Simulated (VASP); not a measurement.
# Gap, carriers and strain in CdCl2 (P-1), part 3 of 3

Aim: the gap of CdCl2, the masses at its band edges and their response to strain. The start is a computed cell from the Materials Project.

VASP 6.6.1, plane waves and PAW; the level of theory is named at each step.

So far, least gap on mesh and path (eV): step 3 (bands on a dense mesh) 3.40; step 8 (k-mesh 8×8×6, points per path segment 16) 3.40; step 10 (k-mesh 8×8×6, points per path segment 16, strain hydrostatic …) 3.42; step 14 (k-mesh 8×8×6, points per path segment 16, strain along x -0.5 %) 3.42; step 18 (k-mesh 8×8×6, points per path segment 16, strain along y -0.5 %) 3.42.

### 20. Bands of the strained cell

File INCAR:

```
SYSTEM = CdCl2
PREC = Accurate
ENCUT = 400
EDIFF = 1E-06
NELM = 100
ISMEAR = 0
SIGMA = 0.02
LREAL = .FALSE.
ALGO = Normal
GGA = CA
NBANDS = 26
LORBIT = 11
LWAVE = .FALSE.
LCHARG = .FALSE.
KPAR = 4
ISIF = 2
```

File POSCAR:

```
CdCl2
1.0
    3.8576180000      0.0000000000      0.0000000000
    1.9161800000      3.3651168750      0.0000000000
    0.6446740000      0.4734514800      6.1654530000
Cd Cl
1 2
Direct
    0.5000000000      0.5000000000      0.0000000000
    0.8118926155      0.8022137897      0.2232243885
    0.1881073845      0.1977862103      0.7767756115
```

File KPOINTS:

```
Automatic mesh
0
Gamma
8 8 6
0 0 0
```

File KPOINTS_OPT:

```
Line mode
16
Line-mode
Reciprocal
  0.00000000   0.00000000   0.50000000 X
  0.00000000   0.00000000   0.00000000 GAMMA

  0.00000000   0.00000000   0.00000000 GAMMA
  0.50000000   0.00000000   0.00000000 Y

  0.50000000   0.00000000   0.50000000 L
  0.00000000   0.00000000   0.00000000 GAMMA

  0.00000000   0.00000000   0.00000000 GAMMA
  0.00000000   0.50000000   0.00000000 Z

  0.00000000   0.50000000   0.50000000 N
  0.00000000   0.00000000   0.00000000 GAMMA

  0.00000000   0.00000000   0.00000000 GAMMA
  0.50000000   0.50000000   0.00000000 M

  0.50000000   0.50000000   0.50000000 R
  0.00000000   0.00000000   0.00000000 GAMMA
```

PAW data sets: Cd and Cl (LDA family, release 64).

The run is started by

```console
mpirun -np 4 vasp_std
```

It took 35 s on 4 MPI ranks of Intel Xeon 6975P-C (Granite Rapids), shared host; peak memory 1.8 GiB.

Electronic bands along the path, in eV, zero at the valence-band top; v1 is the highest filled band, c1 the lowest empty one:

```csv
point,v4,v3,v2,v1,c1,c2,c3,c4
X,-0.75,-0.68,-0.09,-0.05,4.25,5.79,8.87,8.92
0.53 of the way,-0.69,-0.59,-0.10,-0.08,3.77,5.90,8.86,8.95
Γ,-0.67,-0.25,-0.14,-0.07,3.39,5.94,8.87,9.00
0.47 of the way,-1.13,-1.00,-0.21,-0.08,4.68,6.91,7.97,9.58
Y,-1.66,-1.46,-0.30,-0.07,4.82,6.99,9.04,9.67
jump to L,-1.63,-1.07,-0.18,-0.07,4.58,6.66,9.41,9.41
0.47 of the way,-1.23,-1.09,-0.18,-0.09,4.91,6.55,8.45,9.62
Γ,-0.67,-0.25,-0.14,-0.07,3.39,5.94,8.87,9.00
0.53 of the way,-1.22,-1.16,-0.23,-0.06,4.84,6.93,8.22,9.69
Z,-1.64,-1.44,-0.35,-0.05,4.85,7.07,9.08,9.69
jump to N,-1.60,-1.11,-0.15,-0.05,4.59,6.65,9.38,9.44
0.47 of the way,-1.21,-1.09,-0.15,-0.08,4.90,6.57,8.40,9.66
Γ,-0.67,-0.25,-0.14,-0.07,3.39,5.94,8.87,9.00
0.53 of the way,-1.26,-1.08,-0.11,-0.07,4.78,6.67,8.28,9.58
M,-1.71,-1.43,-0.05,-0.02,4.64,6.67,8.64,9.53
jump to R,-1.62,-1.09,-0.39,-0.18,4.72,7.03,8.99,9.81
0.47 of the way,-1.20,-1.07,-0.35,-0.16,4.73,7.13,8.22,9.44
Γ,-0.67,-0.25,-0.14,-0.07,3.39,5.94,8.87,9.00
```

Of the projections kept (Cd, Cl), the largest for each band there; the rest of the weight can lie on other orbitals:

```csv
point,v4,v3,v2,v1,c1,c2,c3,c4
X,Cl 0.97,Cl 0.97,Cl 0.85,Cl 0.85,Cl 0.53,Cd 0.57,Cd 0.93,Cd 0.93
Γ,Cl 0.97,Cl 0.99,Cl 0.85,Cl 0.85,Cd 0.52,Cd 0.70,Cd 0.91,Cd 0.92
Y,Cl 0.93,Cl 0.95,Cl 0.88,Cl 0.87,Cd 0.63,Cd 0.58,Cd 0.54,Cd 0.68
L,Cl 0.93,Cl 0.95,Cl 0.88,Cl 0.88,Cd 0.64,Cd 0.53,Cd 0.83,Cd 0.77
Γ,Cl 0.97,Cl 0.99,Cl 0.85,Cl 0.85,Cd 0.52,Cd 0.70,Cd 0.91,Cd 0.92
Z,Cl 0.93,Cl 0.95,Cl 0.88,Cl 0.87,Cd 0.62,Cd 0.57,Cd 0.54,Cd 0.67
```

Between step 8 and this run (strain along y 0.5 %) the value for the least gap on mesh and path moves from 3.40 eV to 3.39 eV.

### 21. Strained cell, atoms relaxed

INCAR: that of step 20 with these lines changed.

```diff
@@ -10,3 +10,3 @@
 GGA = CA
-NBANDS = 26
+NBANDS = 19
 LORBIT = 11
@@ -15,2 +15,5 @@
 KPAR = 4
+IBRION = 2
+NSW = 30
 ISIF = 2
+EDIFFG = -0.003
```

File POSCAR:

```
CdCl2
1.0
    3.8576180000      0.0000000000      0.0000000000
    1.9161800000      3.3483750000      0.0000000000
    0.6446740000      0.4710960000      6.1346257350
Cd Cl
1 2
Direct
    0.5000000000      0.5000000000      0.0000000000
    0.8119801272      0.8019492621      0.2241240807
    0.1880198728      0.1980507379      0.7758759193
```

KPOINTS is that of step 20.

The run is started by

```console
mpirun -np 4 vasp_std
```

Elapsed: 36 s, on 4 MPI ranks; peak memory 1.2 GiB; 2.3 min of CPU time.

### 22. Bands of the strained cell

INCAR: that of step 21 with these lines changed.

```diff
@@ -10,3 +10,3 @@
 GGA = CA
-NBANDS = 19
+NBANDS = 26
 LORBIT = 11
@@ -15,5 +15,2 @@
 KPAR = 4
-IBRION = 2
-NSW = 30
 ISIF = 2
-EDIFFG = -0.003
```

File POSCAR:

```
CdCl2
1.0
    3.8576180000      0.0000000000      0.0000000000
    1.9161800000      3.3483750000      0.0000000000
    0.6446740000      0.4710960000      6.1346257350
Cd Cl
1 2
Direct
    0.5000000000      0.5000000000      0.0000000000
    0.8117241759      0.8019340621      0.2251962332
    0.1882758241      0.1980659379      0.7748037668
```

KPOINTS is that of step 21.

KPOINTS_OPT is that of step 20.

The run is started by

```console
mpirun -np 4 vasp_std
```

It took 33 s on 4 MPI ranks; peak memory 1.8 GiB.

The run ends at a pressure of -1.85 GPa, with forces up to 0.0022 eV/Å.

### 23. Strained cell, atoms relaxed

INCAR: that of step 22 with these lines changed.

```diff
@@ -10,3 +10,3 @@
 GGA = CA
-NBANDS = 26
+NBANDS = 19
 LORBIT = 11
@@ -15,2 +15,5 @@
 KPAR = 4
+IBRION = 2
+NSW = 30
 ISIF = 2
+EDIFFG = -0.003
```

File POSCAR:

```
CdCl2
1.0
    3.8576180000      0.0000000000      0.0000000000
    1.9161800000      3.3483750000      0.0000000000
    0.6446740000      0.4710960000      6.1962802650
Cd Cl
1 2
Direct
    0.5000000000      0.5000000000      0.0000000000
    0.8119801272      0.8019492621      0.2241240807
    0.1880198728      0.1980507379      0.7758759193
```

KPOINTS is that of step 22.

The run is started by

```console
mpirun -np 4 vasp_std
```

Elapsed: 35 s, on 4 MPI ranks; peak memory 1.2 GiB.

### 24. Bands of the strained cell

INCAR: that of step 23 with these lines changed.

```diff
@@ -10,3 +10,3 @@
 GGA = CA
-NBANDS = 19
+NBANDS = 26
 LORBIT = 11
@@ -15,5 +15,2 @@
 KPAR = 4
-IBRION = 2
-NSW = 30
 ISIF = 2
-EDIFFG = -0.003
```

File POSCAR:

```
CdCl2
1.0
    3.8576180000      0.0000000000      0.0000000000
    1.9161800000      3.3483750000      0.0000000000
    0.6446740000      0.4710960000      6.1962802650
Cd Cl
1 2
Direct
    0.5000000000      0.5000000000      0.0000000000
    0.8119455698      0.8021943993      0.2230355765
    0.1880544302      0.1978056007      0.7769644235
```

KPOINTS is that of step 23.

KPOINTS_OPT is that of step 22.

The run is started by

```console
mpirun -np 4 vasp_std
```

Elapsed: 37 s, on 4 MPI ranks; peak memory 1.8 GiB.

The run ends at a pressure of -1.85 GPa, with forces up to 0.0032 eV/Å.

### 25. Deformation of the gap

This step: gap under strain, LDA; plane waves and PAW (VASP 6.6.1).

The slopes are differences of the gaps above.

No new run; the numbers come from the runs before.

Linear strain along the axis, or along all three, without spin-orbit coupling; gaps are the least on mesh and path; a direction without two finished runs is left out; the two slopes differ by curvature, or where strain splits an edge or moves it to another point. Gap under strain:

```csv
strain,gap at -0.5 % (eV),gap unstrained (eV),gap at +0.5 % (eV),slope under compression (eV per unit strain),slope under tension (eV per unit strain)
hydrostatic,3.421,3.405,3.388,-3.2,-3.4
along x,3.422,3.405,3.389,-3.38,-3.26
along y,3.42,3.405,3.39,-3,-2.86
along z,3.391,3.405,3.418,2.82,2.68
```

### 26. Orbitals for bands with HSE06

This step: PBE; plane waves and PAW (Cd, Cl) (VASP 6.6.1).

The hybrid starts from PBE orbitals, which saves many expensive cycles.

File INCAR:

```
SYSTEM = CdCl2
PREC = Accurate
ENCUT = 400
EDIFF = 1E-05
NELM = 100
ISMEAR = 0
SIGMA = 0.02
LREAL = .FALSE.
ALGO = Normal
GGA = PE
NBANDS = 19
LORBIT = 11
LWAVE = .TRUE.
LCHARG = .FALSE.
KPAR = 4
```

File POSCAR:

```
CdCl2
1.0
    3.8576180000      0.0000000000      0.0000000000
    1.9161800000      3.3483750000      0.0000000000
    0.6446740000      0.4710960000      6.1654530000
Cd Cl
1 2
Direct
    0.5000000000      0.5000000000      0.0000000000
    0.8119801272      0.8019492621      0.2241240807
    0.1880198728      0.1980507379      0.7758759193
```

File KPOINTS:

```
Automatic mesh
0
Gamma
4 4 4
0 0 0
```

The run is started by

```console
mpirun -np 4 vasp_std
```

The job ended after 5.6 s (4 MPI ranks; peak memory 0.73 GiB).

The PAW data sets were made with LDA, a small mismatch for this functional.

A gap read on the k-mesh alone can miss the band edges.

Numbers from this step:

- bands: 19
- irreducible k-points: 36
- free energy (TOTEN): -7.635 eV
- Fermi energy: -0.681 eV
- pressure: 2.584 GPa
- valence top at k: 0.25, 0.5, 0.25
- gap on the k-mesh: 3.727 eV
- least direct gap on the k-mesh: 3.790 eV

Force by atom:

```csv
atom,x (eV/Å),y (eV/Å),z (eV/Å),size
Cd1,0.000,0.000,0.000,0.000
Cl2,0.001,0.007,0.447,0.447
Cl3,-0.001,-0.007,-0.447,0.447
```

At this level the gap is 3.73 eV on the k-mesh of the self-consistent run, which can miss the band edges.

### 27. Bands with HSE06

This step: HSE06; plane waves and PAW (Cd, Cl) (VASP 6.6.1).

A quarter of screened exact exchange corrects much of the semilocal gap error; its cost forces a coarser mesh.

File INCAR:

```
SYSTEM = CdCl2
PREC = Accurate
ENCUT = 400
EDIFF = 1E-06
NELM = 100
ISMEAR = 0
SIGMA = 0.02
LREAL = .FALSE.
ALGO = Normal
LHFCALC = .TRUE.
AEXX = 0.25
GGA = PE
HFSCREEN = 0.2
LASPH = .TRUE.
NBANDS = 19
PRECFOCK = Fast
LORBIT = 11
LWAVE = .FALSE.
LCHARG = .FALSE.
KPAR = 4
ISIF = 2
```

POSCAR is that of step 26.

KPOINTS is that of step 26.

KPOINTS_OPT: that of step 24 with these lines changed.

```diff
@@ -1,3 +1,3 @@
 Line mode
-16
+8
 Line-mode
```

The WAVECAR or CHGCAR of an earlier step is read.

The run is started by

```console
mpirun -np 4 vasp_std
```

The job ended after 5.8 min (4 MPI ranks; peak memory 1.4 GiB).

The k-mesh is coarse for exact exchange; levels may shift by about 0.1 eV on a finer one.

Numbers from this step:

| Property | Result |
| --- | --- |
| SCF cycles | 8 |
| free energy (TOTEN) | -9.807 eV |
| Fermi energy | -1.632 eV |
| pressure | 1.447 GPa |
| least gap on mesh and path | 5.153 eV |
| least direct gap on mesh and path | 5.211 eV |

The electronic bands at the labelled points (eV, zero at the valence-band top; v1 is the highest filled band, c1 the lowest empty one):

```csv
point,v4,v3,v2,v1,c1,c2,c3,c4
X,-0.72,-0.65,-0.08,-0.03,6.02,7.54,10.75,10.77
0.57 of the way,-0.66,-0.53,-0.08,-0.07,5.47,7.66,10.75,10.81
Γ,-0.63,-0.24,-0.13,-0.06,5.15,7.69,10.75,10.86
0.57 of the way,-1.28,-1.22,-0.22,-0.05,6.70,8.65,10.27,11.53
Y,-1.66,-1.50,-0.31,-0.05,6.62,8.75,10.71,11.52
jump to L,-1.63,-1.11,-0.18,-0.06,6.36,8.39,11.03,11.22
0.43 of the way,-1.27,-1.14,-0.17,-0.07,6.75,8.30,10.43,11.44
Γ,-0.63,-0.24,-0.13,-0.06,5.15,7.69,10.75,10.86
0.57 of the way,-1.29,-1.22,-0.24,-0.04,6.70,8.69,10.26,11.54
Z,-1.66,-1.47,-0.36,-0.04,6.63,8.81,10.75,11.51
jump to N,-1.62,-1.13,-0.15,-0.05,6.35,8.35,11.01,11.25
0.57 of the way,-1.07,-0.89,-0.17,-0.06,6.45,8.48,9.78,11.41
Γ,-0.63,-0.24,-0.13,-0.06,5.15,7.69,10.75,10.86
0.43 of the way,-1.08,-0.83,-0.14,-0.06,6.32,8.55,9.71,11.38
M,-1.71,-1.47,-0.04,-0.02,6.42,8.43,10.29,11.38
jump to R,-1.61,-1.11,-0.41,-0.16,6.51,8.78,10.73,11.46
0.57 of the way,-1.03,-0.86,-0.32,-0.13,6.33,8.79,9.70,11.42
Γ,-0.63,-0.24,-0.13,-0.06,5.15,7.69,10.75,10.86
```

Of the projections kept (Cd, Cl), the largest for each band there; the rest of the weight can lie on other orbitals:

```csv
point,v4,v3,v2,v1,c1,c2,c3,c4
X,Cl 0.97,Cl 0.97,Cl 0.87,Cl 0.87,Cd 0.51,Cd 0.58,Cd 0.94,Cd 0.94
Γ,Cl 0.97,Cl 0.99,Cl 0.87,Cl 0.87,Cd 0.55,Cd 0.70,Cd 0.92,Cd 0.93
Y,Cl 0.93,Cl 0.96,Cl 0.90,Cl 0.89,Cd 0.68,Cd 0.58,Cd 0.55,Cd 0.69
L,Cl 0.93,Cl 0.96,Cl 0.90,Cl 0.89,Cd 0.69,Cd 0.54,Cd 0.82,Cd 0.82
Γ,Cl 0.97,Cl 0.99,Cl 0.87,Cl 0.87,Cd 0.55,Cd 0.70,Cd 0.92,Cd 0.93
Z,Cl 0.93,Cl 0.96,Cl 0.90,Cl 0.89,Cd 0.68,Cd 0.58,Cd 0.55,Cd 0.71
```

Force by atom:

```csv
atom,x (eV/Å),y (eV/Å),z (eV/Å),size
Cd1,0.000,0.000,0.000,0.000
Cl2,0.000,0.006,0.284,0.284
Cl3,0.000,-0.006,-0.284,0.284
```

At this level the gap is 5.15 eV. The largest force, 0.28 eV/Å, shows that the atoms would still move at this level, mesh and basis.

### 28. Summary of results

```yaml
gap_lda: 3.40 eV
gap_with_spin_orbit_coupling: 3.40 eV
gap_hse06_without_spin_orbit_coupling: 5.15 eV
electron_masses_over_the_table_s_valid_entries_with_spin_orbit_coupling: 0.34 to 0.47 electron masses
hole_masses_over_the_table_s_valid_entries_with_spin_orbit_coupling: 1.2 to 4.1 electron masses
mean_electronic_dielectric_constant: 3.32
```

In words: In this P-1 structure the LDA gap is 3.40 eV and indirect; the smallest direct gap is 3.47 eV. Spin-orbit coupling changes the gap by -2 meV on the same mesh. HSE06, on a coarser mesh, gives 5.15 eV, 1.75 eV more. The masses of the two step lengths differ by up to 2 %, so the edges with valid masses are near parabolic there; other directions were not tested. An edge lies off the Cartesian axes of reciprocal space, where x, y and z need not be principal axes, so masses along them can mix longitudinal and transverse values. Stretching all axes by 0.5 % moves the gap by -17 meV. Where a small direct gap sets a mass, a semilocal functional that makes the gap too small makes the mass too light; phonons, excitons and temperature are left out.

[Lines on the potential files, build, host, timing and source positions are cut from VASP's logs without a mark.]

[Logs are printed without paths, hosts, clocks, repeated set-up lines and the standing remarks that a program may print on its own settings, such as how far it seeks lower states.]

[Hosts, paths, dates, database ids (printed as entryN), source tags and the programs' standing remarks are cut or masked in the printed files.]

[In band tables of VASP the shares of atoms and orbitals are scaled to a sum of 1 inside the atoms' spheres.]

[Gaps and slopes under strain along one axis are those of the sampled path and mesh points; where strain splits equal valleys, another of them can be the edge.]
